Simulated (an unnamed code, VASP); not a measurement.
# Cross-check of GaP between VASP and the unnamed code

One calculation is typed for both programs; each brings its own data sets. How far apart do they land? The cell is taken from a series of runs on this material, whose earlier steps may have relaxed, scaled, displaced or heated it; both programs get it as it stands.

Main program and level: unnamed code; plane waves, with VASP 6.6.1 beside it; PBE.

**1. Starting point**

It takes space group R3m (No. 160, trigonal). The conventional cell has a = 3.738 Å, b = 3.738 Å, c = 9.710 Å, α = 90.00°, β = 90.00°, γ = 120.00°. P has 4 Ga at 2.32 to 2.37 Å nearest. Ga has 4 P at 2.32 to 2.37 Å nearest. Farther neighbours are not listed.

**2. The unnamed code: zone-centre phonons, PBE**

The unnamed code runs on its PAW soft_1 files.

Second derivatives magnify differences that forces hide, and they need a tight electronic threshold.

input.yaml reads:

```yaml
crystal:
  lattice:
    - [0.1066543385, 2.749783873, 2.749783873]
    - [2.749783873, 0.1066543385, 2.749783873]
    - [2.749783873, 2.749783873, 0.1066543385]
  atoms:
    - { symbol: P, position: [0.7528135978, 0.7528135978, 0.7528135978] }
    - { symbol: Ga, position: [-0.0028135978, -0.0028135978, -0.0028135978] }
kpoints:
  mp_grid: { grid: [12, 12, 12] }
hamiltonian:
  xc: pbe
  pseudopotentials: { kind: paw, paw: { folder: soft_1 } }
scf:
  occupations: { method: fixed }
output:
  eigenvalues: true
phonons:
  method: dfpt
  dielectric: true
  rigid_motions: translations
```

Launch:

```bash
> dft run input.yaml --threads 4 --pin off --max-ram 10240MiB --backend cpu --events-out ev --progress --plain --runs-dir out
```

Numbers of over 12 decimals in the logs are rounded to 6 here.

The log of the run:

```text
Engine: dft, aarch64-unknown-linux-gnu
Pseudopotentials: kind: paw
Pseudopotential: P, paw, valence charge 5, recommended cutoff 420 eV (normal), soft_1/P.paw
Pseudopotential: Ga, paw, valence charge 13, recommended cutoff 420 eV (normal), soft_1/Ga.paw
Functional definition: PBE
  parameter kappa = 0.804
  parameter beta = 0.066725
  exchange = pbe_x(kappa = kappa, mu = beta*pi^2/3)
  correlation = pbe_c(beta = beta)
Crystal: 2 atoms, lattice volume = 39.166 Å³
Basis set: ecut = 420 eV, 761 PW (Γ), exchange–correlation on 54×54×54 points (8 copies of the dense FFT grid, shifted against one another)
Bands: 13, of which v1, the nominal top of the filled ones, is band 9 counted from 1 (8 counted from 0)
Symmetry: 6 space group operations
k-points: 476 of 1728 (irreducible under 2 space group operations, time reversal used)
Non-local potential: P, projectors of the file, l = 0: 2, l = 1: 2, l = 2: 1
Non-local potential: Ga, projectors of the file, l = 0: 2, l = 1: 2, l = 2: 3, l = 3: 1
PAW form: soft (Blöchl's): semilocal exchange-correlation on the pseudo side does not see the compensation charge
PAW one-centre angular grid: P, 110 points (default); XC on 64 Gauss nodes
PAW one-centre angular grid: Ga, 590 points (default); XC on 64 Gauss nodes
Initial density: superposition of atomic densities (chi_scale 0.1, normalization cell, long waves kept (reshape's long-wave potential 0.00 eV rms))
Initial wavefunctions: pseudopotential atomic-orbital guess
Functional: x = pbe(κ = 0.804, μ = 0.219515), c = pbe(β = 0.066725)
SCF iter   1: F=—  HF=-4539.645040 eV  |F-HF|=—  |Δ(HF+E_count)|=         —  Δρ=4.77e-2  dr2=7.36e-1  ethr=3.10e-3  ⟨swp⟩=5.0  Hψ=33329  notcnv=0  defer=934
preconditioner: auto → none  [insulator: Δε(μ)=1.607 eV  Ē_g=15.467 eV  n_scr=14 (ndim 8)  ℏωp=25.2 eV  f_vac=0.000  ε∞_Penn≈3.6]
SCF iter   2: F=—  HF=-4539.488218 eV  |F-HF|=—  |Δ(HF+E_count)|=   1.57e-1  Δρ=2.20e-2  dr2=1.02e-1  ethr=3.10e-3  ⟨swp⟩=2.1  Hψ=11697  notcnv=0  defer=875
SCF iter   3: F=—  HF=-4539.485055 eV  |F-HF|=—  |Δ(HF+E_count)|=   3.16e-3  Δρ=5.71e-3  dr2=1.15e-2  ethr=5.66e-4  ⟨swp⟩=3.0  Hψ=11437  notcnv=0  defer=940
SCF iter   4: F=—  HF=-4539.482297 eV  |F-HF|=—  |Δ(HF+E_count)|=   2.76e-3  Δρ=2.38e-3  dr2=9.18e-4  ethr=6.38e-5  ⟨swp⟩=2.4  Hψ=11706  notcnv=0  defer=942
SCF iter   5: F=—  HF=-4539.481855 eV  |F-HF|=—  |Δ(HF+E_count)|=   4.42e-4  Δρ=4.50e-4  dr2=3.18e-5  ethr=5.10e-6  ⟨swp⟩=2.0  Hψ=11435  notcnv=0  defer=947
SCF iter   6: F=—  HF=-4539.481873 eV  |F-HF|=—  |Δ(HF+E_count)|=   1.76e-5  Δρ=5.28e-5  dr2=6.98e-7  ethr=1.77e-7  ⟨swp⟩=2.1  Hψ=7831  notcnv=0  defer=757
SCF iter   7: F=—  HF=-4539.481874 eV  |F-HF|=—  |Δ(HF+E_count)|=   6.25e-7  Δρ=1.03e-5  dr2=2.57e-8  ethr=3.88e-9  ⟨swp⟩=2.4  Hψ=9371  notcnv=0  defer=373
SCF iter   8: F=—  HF=-4539.481874 eV  |F-HF|=—  |Δ(HF+E_count)|=   2.62e-8  Δρ=1.91e-6  dr2=1.26e-9  ethr=1.43e-10  ⟨swp⟩=2.0  Hψ=10336  notcnv=0  defer=374
SCF iter   9: F=-4539.481874 eV  HF=-4539.481874 eV  |F-HF|=1.82e-12  |Δ(HF+E_count)|=   2.95e-9  Δρ=2.47e-7  dr2=2.25e-11  ethr=1.00e-12  ⟨swp⟩=10.0  Hψ=45942  notcnv=0
SCF 1 converged in 9 iterations: F = -4539.481874 eV  dr2 = 2.25e-11
  greatest PAW one-centre occupation: 0.994 electrons in one spin orbital (limit 2), on the Ga atom at site 1 (counted from 0), in its partial waves of l = 2
NSCF: frozen V_eff on 5 k-points
DFPT response loops at Γ: preconditioner auto → none (the input reference at scf.mixing.eps_inf says where Resta's filter doesn't serve); β = 0.50; Broyden in place of MSR1
── the response to a field inside a basis, on 12×12×12 k-points: an SCF that follows is theirs, and a resumed run solves both again ──
Bands: 10, of which v1, the nominal top of the filled ones, is band 9 counted from 1 (8 counted from 0)
k-points: 182 of 1728 (time reversal used)
Initial density: handed on by an earlier stage of this run
Initial wavefunctions: pseudopotential atomic-orbital guess (no wavefunctions were taken with the density)
Eigensolver: Dense (182 Hₖ)
SCF iter   1: F=—  HF=-4539.481079 eV  |F-HF|=—  |Δ(HF+E_count)|=         —  Δρ=2.24e-4  dr2=7.41e-6  ethr=1.00e-1
preconditioner: auto → none  [insulator: Δε(μ)=1.300 eV  Ē_g=13.250 eV  n_scr=14 (ndim 8)  ℏωp=25.2 eV  f_vac=0.005  ε∞_Penn≈4.6]
SCF iter   2: F=—  HF=-4539.481078 eV  |F-HF|=—  |Δ(HF+E_count)|=   4.76e-7  Δρ=1.71e-4  dr2=4.62e-6  ethr=4.12e-8
SCF iter   3: F=—  HF=-4539.481080 eV  |F-HF|=—  |Δ(HF+E_count)|=   1.45e-6  Δρ=4.34e-5  dr2=7.29e-7  ethr=2.56e-8
SCF iter   4: F=-4539.481079 eV  HF=-4539.481079 eV  |F-HF|=5.52e-9  |Δ(HF+E_count)|=   8.88e-7  Δρ=6.31e-6  dr2=1.04e-8  ethr=4.05e-9
SCF 1 converged in 4 iterations: F = -4539.481079 eV  dr2 = 1.04e-8
DFPT response loops at Γ: mixed as the last ones told, above
WARN: field response: ε∞ stands inside a basis, on 12×12×12 points; the force constants stand on the 12×12×12 k-mesh, whose period is 13.14 times the interband length at k = (0.0000, 0.0000, 0.0000), direct gap 1.653 eV, under 14: take them and everything formed from them as unconverged, and compare with a denser kpoints.mp_grid
SCF converged after 9 iterations
Free energy (F): -4539.481874 eV
Harris-Foulkes:  -4539.481874 eV  (|F-HF|=1.82e-12)
Internal energy: -4539.481874 eV  (E = F + TS)
E sigma→0 (E₀):  -4539.481874 eV
Fermi energy:    7.683476 eV
--- Per-component energies (eV) ---
  E_band       = -52.209743
  E_kinetic    = 181.915380
  E_local      = -1653.619197  (includes V_loc(G=0)·N_el)
  E_nonlocal   = -59.952123
  E_hartree    = 1006.494488
  E_xc         = -136.881772
  E_vxc        = -117.875690  (∫ρ·V_xc dr)
  E_paw        = -2550.219161  (= ΣΔE_a)
  E_vpaw       = -415.666972  (= ΣTr[D̂ρ^β])
  E_aug_tail   = -0.000214  (compensation charges beyond the density's cutoff)
  E_ewald      = -1327.219274
  E_smearing   = -0.000000  (= −TS)
  E_closure    = 0.000000  (closes the sum)
  Σ components = -4539.481874   (vs F -4539.481874, Δ=0.00e0)
--- Band table (eV; the first three rows and the last of 476) ---
  k-point 0: bands = [... 5 lower, -5.2445, 7.1294, 7.6835, 7.6835, 9.3364, 11.2083, 11.6257, 11.6257]
  k-point 1: bands = [... 5 lower, -5.1462, 6.6830, 7.1352, 7.5540, 9.6946, 11.4219, 11.8023, 11.8607]
  k-point 2: bands = [... 5 lower, -4.8586, 5.2192, 6.8187, 7.2513, 9.7952, 11.6508, 12.1710, 12.9083]
  k-point 475: bands = [... 5 lower, -3.3258, 0.5410, 6.6494, 6.6494, 9.8939, 12.5139, 12.5139, 16.0726]
--- Phonons (Γ-DFPT): 2 representative perturbations + reference, on 476 of 1728 k-points (Σ response iterations 6) ---
  k mesh reduced under 2 symmetry operations, with k and −k counted as one. Each operation leaves every solved perturbation unchanged. A smaller set is not considered because the run solves the response to a homogeneous field
  ASR residual: 1.660e-4 → 0.000e0 eV/Å²; symmetrization residual: 2.729e-7 eV/Å²
  ASR residual per site (eV/Å²): 8.32e-5 1.66e-4
  Γ frequencies (cm⁻¹): 0.00 0.00 0.00 361.25 375.26 375.26
  ε∞ (high-frequency dielectric tensor):
       10.319852     0.300976     0.300976
        0.300976    10.319852     0.300976
        0.300976     0.300976    10.319852
  ε⁰ (static dielectric tensor: ions relaxed, cell fixed):
       12.226536     0.479667     0.479667
        0.479667    12.226536     0.479667
        0.479667     0.479667    12.226536
  ε⁰ − ε∞ (ionic part):
        1.906684     0.178691     0.178691
        0.178691     1.906684     0.178691
        0.178691     0.178691     1.906684
  softest optical mode at Γ: 361.25 cm⁻¹; the repairs (sum rule, projections) moved no ω² at Γ by more than (1.15 cm⁻¹)²
  Born effective charges Z* (e; rows j = field, columns β = displacement):
    site 0:
        -2.10733   -0.06924   -0.06924
        -0.06924   -2.10733   -0.06924
        -0.06924   -0.06924   -2.10733
    site 1:
         2.10733    0.06924    0.06924
         0.06924    2.10733    0.06924
         0.06924    0.06924    2.10733
  Z* charge neutrality: 4.524e-3 e pre-enforcement
  solved inside a basis spanned on kpoints, on 12×12×12 k-points, its susceptibility summed on 16×16×16: ε∞ is read to err by 4.5e-2, Z* by 2.1e-2 e (field_mesh: kpoints solves on kpoints); Z* is corrected for what the basis lacks
  optical modes at Γ without the LO–TO term, one row a degenerate level:
      ω (cm⁻¹)  modes    IR ((D/Å)²/amu)
        361.25      1             5.4257
        375.26      2             8.9368
  optical modes at Γ + LO–TO along q̂ = [1.0000, 0.0000, 0.0000]:
      ω (cm⁻¹)  modes    IR ((D/Å)²/amu)
        365.41      1             5.2144
        375.26      1             4.4684
        403.80      1             4.6797
  optical modes at Γ + LO–TO along q̂ = [0.0000, 1.0000, 0.0000]:
      ω (cm⁻¹)  modes    IR ((D/Å)²/amu)
        365.41      1             5.2144
        375.26      1             4.4684
        403.80      1             4.6797
  optical modes at Γ + LO–TO along q̂ = [0.0000, 0.0000, 1.0000]:
      ω (cm⁻¹)  modes    IR ((D/Å)²/amu)
        365.41      1             5.2144
        375.26      1             4.4684
        403.80      1             4.6797
```

Elapsed: 50 s, on 4 threads of Arm Neoverse V1, shared host; peak memory 1.1 GiB.

In the SCF lines HF is the Harris–Foulkes energy and dr2 the Hartree energy of the density residual, in eV; the loop may stop once dr2 is under the threshold and the program's other checks hold. Hψ counts applications of the Hamiltonian.

(Part 1 of 2 ends here.)

[Lines on the potential files, build, host, timing and source positions are cut from VASP's logs without a mark.]

[Logs are printed without paths, hosts, clocks, repeated set-up lines and the standing remarks that a program may print on its own settings, such as how far it seeks lower states.]

[Hosts, paths, dates, database ids (printed as entryN), source tags and the programs' standing remarks are cut or masked in the printed files.]

[VASP runs that did not converge can be left out without a line of their own.]
